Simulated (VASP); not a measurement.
# BiAu2 (Fd-3m) in VASP: further runs

BiAu2 is run at these levels: r2SCAN; tasks: single point.

Program: VASP 6.6.1. These are calculated values, not measurements. Logs are shortened: lines on timing, memory, paths and dates and some standing lists are left out, and cuts for length are marked.

## (1) The cell of the first run

The structure is cubic, space group Fd-3m (No. 227). Conventional cell: a = 8.080 Å, b = 8.080 Å, c = 8.080 Å, α = 90.00°, β = 90.00°, γ = 90.00°. Bi (site symmetry -43m) has 12 Au at 3.35 Å and 4 Bi at 3.50 Å within 4.4 Å. Within 3.8 Å of Au (site symmetry -3m) lie 6 Au at 2.86 Å and 6 Bi at 3.35 Å.

## (2) Single point, r2SCAN

Contents of POSCAR:

```
BiAu2
1.0
    0.0000000000      4.0398028500      4.0398028500
    4.0398028500      0.0000000000      4.0398028500
    4.0398028500      4.0398028500      0.0000000000
Bi Au
2 4
Direct
    0.0000000000      0.0000000000      0.0000000000
    0.2500000000      0.2500000000      0.2500000000
    0.6250000000      0.6250000000      0.6250000000
    0.1250000000      0.6250000000      0.6250000000
    0.6250000000      0.6250000000      0.1250000000
    0.6250000000      0.1250000000      0.6250000000
```

Contents of INCAR.step1:

```
SYSTEM = BiAu2
PREC     = Accurate       ! precision mode
ENCUT    = 520            ! plane-wave cutoff, eV
ISMEAR   = -1             ! smearing method
SIGMA    = 0.1            ! smearing width, eV
LREAL    = .FALSE.        ! projectors in reciprocal space
LASPH    = .TRUE.         ! aspherical terms in the spheres
NELM     = 80             ! most SCF steps
NBANDS   = 46             ! bands
GGA      = PE             ! functional
ALGO     = Normal         ! electronic algorithm
EDIFF    = 1E-4           ! SCF threshold, eV
LWAVE    = .TRUE.         ! write WAVECAR
LCHARG   = .FALSE.        ! write CHGCAR
```

Contents of INCAR.step2:

```
SYSTEM = BiAu2
PREC     = Accurate       ! precision mode
ENCUT    = 520            ! plane-wave cutoff, eV
EDIFF    = 1E-6           ! SCF threshold, eV
ISMEAR   = -1             ! smearing method
SIGMA    = 0.1            ! smearing width, eV
LREAL    = .FALSE.        ! projectors in reciprocal space
LASPH    = .TRUE.         ! aspherical terms in the spheres
NELM     = 80             ! most SCF steps
ALGO     = Normal         ! electronic algorithm
ISIF     = 2              ! what is computed and relaxed
LWAVE    = .FALSE.        ! write WAVECAR
LCHARG   = .TRUE.         ! write CHGCAR
METAGGA  = R2SCAN         ! meta-GGA
LMIXTAU  = .TRUE.       
LELF     = .TRUE.         ! ELF
LVHAR    = .TRUE.       
NBANDS   = 46             ! bands
ISTART   = 1
```

Contents of KPOINTS:

```
Automatic mesh
0
G
  7 7 7
  0 0 0
```

Potentials or basis: VASP PAW PBE potentials, release 64 (Bi_d, Au).

Launch:

```bash
$ cat potpaw_PBE.64/Bi_d/POTCAR potpaw_PBE.64/Au/POTCAR > POTCAR
$ cp INCAR.step1 INCAR
$ mpirun -np 1 vasp_std > vasp.out
$ cp INCAR.step2 INCAR
$ mpirun -np 1 vasp_std > vasp.out
```

OUTCAR:

```text
SYSTEM = BiAu2
   PREC = Accurate
   ENCUT = 520
   EDIFF = 1E-6
   ISMEAR = -1
   LREAL = .FALSE.
   LASPH = .TRUE.
   NELM = 80
   ISIF = 2
   METAGGA = R2SCAN
   ISTART = 1

 ion  position               nearest neighbor table
   1  0.000  0.000  0.000-   3 3.35   3 3.35   3 3.35   4 3.35   5 3.35   6 3.35   6 3.35   4 3.35
                             6 3.35   5 3.35   4 3.35   5 3.35   2 3.50   2 3.50   2 3.50   2 3.50
   2  0.250  0.250  0.250-   4 3.35   5 3.35   6 3.35   3 3.35   3 3.35   3 3.35   4 3.35   4 3.35
                             5 3.35   6 3.35   5 3.35   6 3.35   1 3.50   1 3.50   1 3.50   1 3.50
   3  0.625  0.625  0.625-   4 2.86   5 2.86   6 2.86   5 2.86   6 2.86   4 2.86   1 3.35   2 3.35
                             1 3.35   2 3.35   1 3.35   2 3.35
   4  0.125  0.625  0.625-   3 2.86   5 2.86   6 2.86   3 2.86   5 2.86   6 2.86   1 3.35   2 3.35
                             2 3.35   1 3.35   2 3.35   1 3.35
   5  0.625  0.625  0.125-   3 2.86   3 2.86   4 2.86   6 2.86   6 2.86   4 2.86   1 3.35   2 3.35
                             1 3.35   2 3.35   1 3.35   2 3.35
   6  0.625  0.125  0.625-   3 2.86   5 2.86   3 2.86   4 2.86   5 2.86   4 2.86   1 3.35   2 3.35
                             1 3.35   2 3.35   1 3.35   2 3.35

  LATTYP: Found a face centered cubic cell.
 ALAT       =     8.0796057000

  Lattice vectors:

 A1 = (   0.0000000000,   4.0398028500,   4.0398028500)
 A2 = (   4.0398028500,   0.0000000000,   4.0398028500)
 A3 = (   4.0398028500,   4.0398028500,   0.0000000000)

Analysis of symmetry for initial positions (statically):
=====================================================================
 Subroutine PRICEL returns:
 Original cell was already a primitive cell.

 Routine SETGRP: Setting up the symmetry group for a
 face centered cubic supercell.

 Subroutine GETGRP returns: Found 48 space group operations
 (whereof 24 operations were pure point group operations)
 out of a pool of 48 trial point group operations.

The static configuration has the point symmetry T_d .
 The point group associated with its full space group is O_h .

Analysis of symmetry for dynamics (positions and initial velocities):
=====================================================================
 Subroutine PRICEL returns:
 Original cell was already a primitive cell.

 Routine SETGRP: Setting up the symmetry group for a
 face centered cubic supercell.

 Subroutine GETGRP returns: Found 48 space group operations
 (whereof 24 operations were pure point group operations)
 out of a pool of 48 trial point group operations.

The dynamic configuration has the point symmetry T_d .
 The point group associated with its full space group is O_h .

 Subroutine INISYM returns: Found 48 space group operations
 (whereof 24 operations are pure point group operations),
 and found     1 'primitive' translations

----------------------------------------------------------------------------------------

                                     Primitive cell

  volume of cell :     131.8592

  direct lattice vectors                    reciprocal lattice vectors
     0.000000000  4.039802850  4.039802850    -0.123768416  0.123768416  0.123768416
     4.039802850  0.000000000  4.039802850     0.123768416 -0.123768416  0.123768416
     4.039802850  4.039802850  0.000000000     0.123768416  0.123768416 -0.123768416

  length of vectors
     5.713143980  5.713143980  5.713143980     0.214373185  0.214373185  0.214373185

  position of ions in fractional coordinates (direct lattice)
     0.000000000  0.000000000  0.000000000
     0.250000000  0.250000000  0.250000000
     0.625000000  0.625000000  0.625000000
     0.125000000  0.625000000  0.625000000
     0.625000000  0.625000000  0.125000000
     0.625000000  0.125000000  0.625000000

  ion indices of the primitive-cell ions
   primitive index   ion index
                 1           1
                 2           2
                 3           3
                 4           4
                 5           5
                 6           6

----------------------------------------------------------------------------------------

 KPOINTS: Automatic mesh

Automatic generation of k-mesh.
 Grid dimensions read from file:
 generate k-points for:    7    7    7

 Generating k-lattice:

  Cartesian coordinates                     Fractional coordinates (reciprocal lattice)
    -0.017681202  0.017681202  0.017681202     0.142857143  0.000000000  0.000000000
     0.017681202 -0.017681202  0.017681202     0.000000000  0.142857143  0.000000000
     0.017681202  0.017681202 -0.017681202     0.000000000  0.000000000  0.142857143

  Length of vectors
     0.030624741  0.030624741  0.030624741

  Shift w.r.t. Gamma in fractional coordinates (k-lattice)
     0.000000000  0.000000000  0.000000000

 Subroutine IBZKPT returns following result:
 ===========================================

 Found     20 irreducible k-points:

 Following reciprocal coordinates:
            Coordinates               Weight
  0.000000  0.000000  0.000000      1.000000
  0.142857  0.000000  0.000000      8.000000
  0.285714  0.000000  0.000000      8.000000
  0.428571  0.000000  0.000000      8.000000
  0.142857  0.142857  0.000000      6.000000
  0.285714  0.142857  0.000000     24.000000
[... 12 lines left out ...]
 -0.428571  0.428571  0.142857     24.000000
 -0.285714  0.428571  0.142857     24.000000
   k-points           NKPTS =     20   k-points in BZ     NKDIM =     20   number of bands    NBANDS=     46
   number of dos      NEDOS =    301   number of ions     NIONS =      6
   total plane-waves  NPLWV =  74088
   dimension x,y,z NGX =    42 NGY =   42 NGZ =   42
   dimension x,y,z NGXF=    84 NGYF=   84 NGZF=   84
   ions per type =               2   4
   NGX,Y,Z   is equivalent  to a cutoff of  12.22, 12.22, 12.22 a.u.
   NGXF,Y,Z  is equivalent  to a cutoff of  24.44, 24.44, 24.44 a.u.
 SYSTEM =  BiAu2
   PREC   = accura    normal or accurate (medium, high low for compatibility)
   ISTART =      1    job   : 0-new  1-cont  2-samecut
   ICHARG =      0    charge: 1-file 2-atom 10-const
   ISPIN  =      1    spin polarized calculation?
   LNONCOLLINEAR =      F non collinear calculations
   LSORBIT =      F    spin-orbit coupling
   LASPH  =      T    aspherical Exc in radial PAW
   ENCUT  =  520.0 eV  38.22 Ry    6.18 a.u.  10.62 10.62 10.62*2*pi/ulx,y,z
   NELM   =     80;   NELMIN=  2; NELMDL=  0     # of ELM steps
   EDIFF  = 0.1E-05   stopping-criterion for ELM
   LREAL  =      F    real-space projection
   EDIFFG = 0.1E-04   stopping-criterion for IOM
   NSW    =      0    number of steps for IOM
   IBRION =     -1    ionic relax: 0-MD 1-quasi-New 2-CG
   NFREE  =      0    steps in history (QN), initial steepest desc. (CG)
   ISIF   =      2    stress and relaxation
   ISYM   =      2    0-nonsym 1-usesym 2-fastsym
   POTIM  = 0.5000    time-step for ionic-motion
   TEBEG  =    0.0;   TEEND  =   0.0 temperature during run
   PSTRESS=    0.0 pullay stress
   NELECT =      74.0000    total number of electrons
   NUPDOWN=      -1.0000    fix difference up-down
   EMIN   =  10.00;   EMAX   =-10.00  energy-range for DOS
   EFERMI =   0.00;   METHOD = LEGACY
   ISMEAR =    -1;   SIGMA  =   0.10  broadening in eV -4-tet -1-fermi 0-gaus
   EFERMI_NEDOS =   21; number of points for ismear=-14 and -15
   IALGO  =     38    algorithm
   IMIX   =      4    mixing-type and parameters
     AMIX     =   0.40;   BMIX     =  1.00
     AMIX_MAG =   1.60;   BMIX_MAG =  1.00
  volume/ion in A,a.u.               =      21.98       148.30
  Fermi-wavevector in a.u.,A,eV,Ry     =   1.350357  2.551805 24.809731  1.823464
  Thomas-Fermi vector in A             =   2.477868
   LORBIT       =      0    0 simple, 1 ext, 2 COOP (PROOUT), +10 PAW based schemes
   METAGGA = R2SCAN    functional components
   LHFCALC =     F    Hartree Fock is set to
   AEXX    =    0.0000 exact exchange contribution
   IVDW    =     0    specifies the selected vdW correction
   LEPSILON=     F    determine dielectric tensor
   LRPA    =     F    only Hartree local field effects (RPA)
 non-spin polarized calculation
  energy-cutoff  :      520.00
  volume of cell :      131.86
 maximum number of plane-waves:      3584
   NGX = 21   NGY = 21   NGZ = 21

 number of electron      74.0000010 magnetization

 Free energy of the ion-electron system (eV)
  ---------------------------------------------------
  ext. energy  EPLUGINS =         0.00000000
  ---------------------------------------------------
  free energy    TOTEN  =      -319.30988603 eV

  energy without entropy =     -319.26402460  energy(sigma->0) =     -319.28695532

 E-fermi :   8.4104     XC(G=0): -12.3745

 val. band max:        8.3546251487   @ k =   0.0000   0.0000   0.0000
 cond. band min:       8.4325193015   @ k =  -0.4286   0.1429   0.0000
 fundamental gap:      0.0778941528
 Fermi energy:         8.4103817037

 k-point     1 :       0.0000    0.0000    0.0000
  band No.  band energies     occupation
      1     -15.4470      2.00000
      2     -15.4470      2.00000
      3     -15.4470      2.00000
      4     -15.4292      2.00000
      5     -15.4292      2.00000
      6     -15.3674      2.00000
[... 38 lines left out ...]
     45      11.8459      0.00000
     46      16.1296      0.00000

 k-point     2 :       0.1429    0.0000    0.0000
  band No.  band energies     occupation
      1     -15.4493      2.00000
      2     -15.4493      2.00000
      3     -15.4452      2.00000
      4     -15.4259      2.00000
      5     -15.4259      2.00000
      6     -15.3715      2.00000
[... 38 lines left out ...]
     45      12.8782      0.00000
     46      15.1897      0.00000

 k-point     3 :       0.2857    0.0000    0.0000
  band No.  band energies     occupation
      1     -15.4526      2.00000
      2     -15.4526      2.00000
      3     -15.4416      2.00000
      4     -15.4209      2.00000
      5     -15.4209      2.00000
      6     -15.3770      2.00000
[... 38 lines left out ...]
     45      14.1572      0.00000
     46      15.2674      0.00000

 k-point     4 :       0.4286    0.0000    0.0000
  band No.  band energies     occupation
      1     -15.4541      2.00000
      2     -15.4541      2.00000
      3     -15.4391      2.00000
      4     -15.4181      2.00000
      5     -15.4181      2.00000
      6     -15.3800      2.00000
[... 724 lines left out ...]
     45      14.9048      0.00000
     46      15.4693      0.00000

 k-point    19 :      -0.4286    0.4286    0.1429
  band No.  band energies     occupation
      1     -15.4607      2.00000
      2     -15.4600      2.00000
      3     -15.4248      2.00000
      4     -15.4086      2.00000
      5     -15.4056      2.00000
      6     -15.3939      2.00000
[... 38 lines left out ...]
     45      14.5619      0.00000
     46      15.4427      0.00000

 k-point    20 :      -0.2857    0.4286    0.1429
  band No.  band energies     occupation
      1     -15.4630      2.00000
      2     -15.4601      2.00000
      3     -15.4191      2.00000
      4     -15.4045      2.00000
      5     -15.4036      2.00000
      6     -15.3971      2.00000
[... 38 lines left out ...]
     45      14.7229      0.00000
     46      15.6524      0.00000

------------------------ aborting loop because EDIFF is reached ----------------------------------------

  FORCE on cell =-STRESS in cart. coord.  units (eV):
  Direction    XX          YY          ZZ          XY          YZ          ZX
  --------------------------------------------------------------------------------------
  -------------------------------------------------------------------------------------
  Total       -1.6451508     -1.6451508     -1.6451508     -0.0000000      0.0000000      0.0000000
  in kB      -19.9896777    -19.9896777    -19.9896777     -0.0000000      0.0000000      0.0000000
  external PRESSURE =     -19.9896777 kB  Pullay stress =       0.0000000 kB

 VOLUME and BASIS-vectors are now :
 -----------------------------------------------------------------------------
  energy-cutoff  :      520.00
  volume of cell :      131.86
      direct lattice vectors                 reciprocal lattice vectors
     0.000000000  4.039802850  4.039802850    -0.123768416  0.123768416  0.123768416
     4.039802850  0.000000000  4.039802850     0.123768416 -0.123768416  0.123768416
     4.039802850  4.039802850  0.000000000     0.123768416  0.123768416 -0.123768416

 POSITION                                       TOTAL-FORCE (eV/Angst)
 -----------------------------------------------------------------------------------
      0.00000      0.00000      0.00000        -0.000000     -0.000000     -0.000000
      2.01990      2.01990      2.01990         0.000000      0.000000      0.000000
      5.04975      5.04975      5.04975        -0.000000      0.000000     -0.000000
      5.04975      3.02985      3.02985        -0.000000      0.000000     -0.000000
      3.02985      3.02985      5.04975        -0.000000      0.000000     -0.000000
      3.02985      5.04975      3.02985        -0.000000      0.000000     -0.000000
 -----------------------------------------------------------------------------------
    total drift:                                0.000000      0.000000      0.000000

  FREE ENERGIE OF THE ION-ELECTRON SYSTEM (eV)
  ---------------------------------------------------
  free  energy   TOTEN  =      -319.3098860290 eV

  energy  without entropy=     -319.2640246045  energy(sigma->0) =     -319.28695532
```

It took 8.3 min on 1 thread of Intel Xeon Platinum 8559C (Emerald Rapids), shared host; peak memory 0.33 GiB.

Results:

```
Free energy            : -319.3099 eV
Pressure               : -2.0 GPa
Band gap on the k mesh : zero (bands 37 and 38 overlap by 1.36 eV)
```

Caveat: the PAW data sets were made with another functional, which shifts forces and pressure a little; spin-orbit coupling is left out, which moves the levels of the heavy elements.

[end of part 1 of 2]

The gap in the log of VASP goes by the Fermi energy; the results here count the filled bands.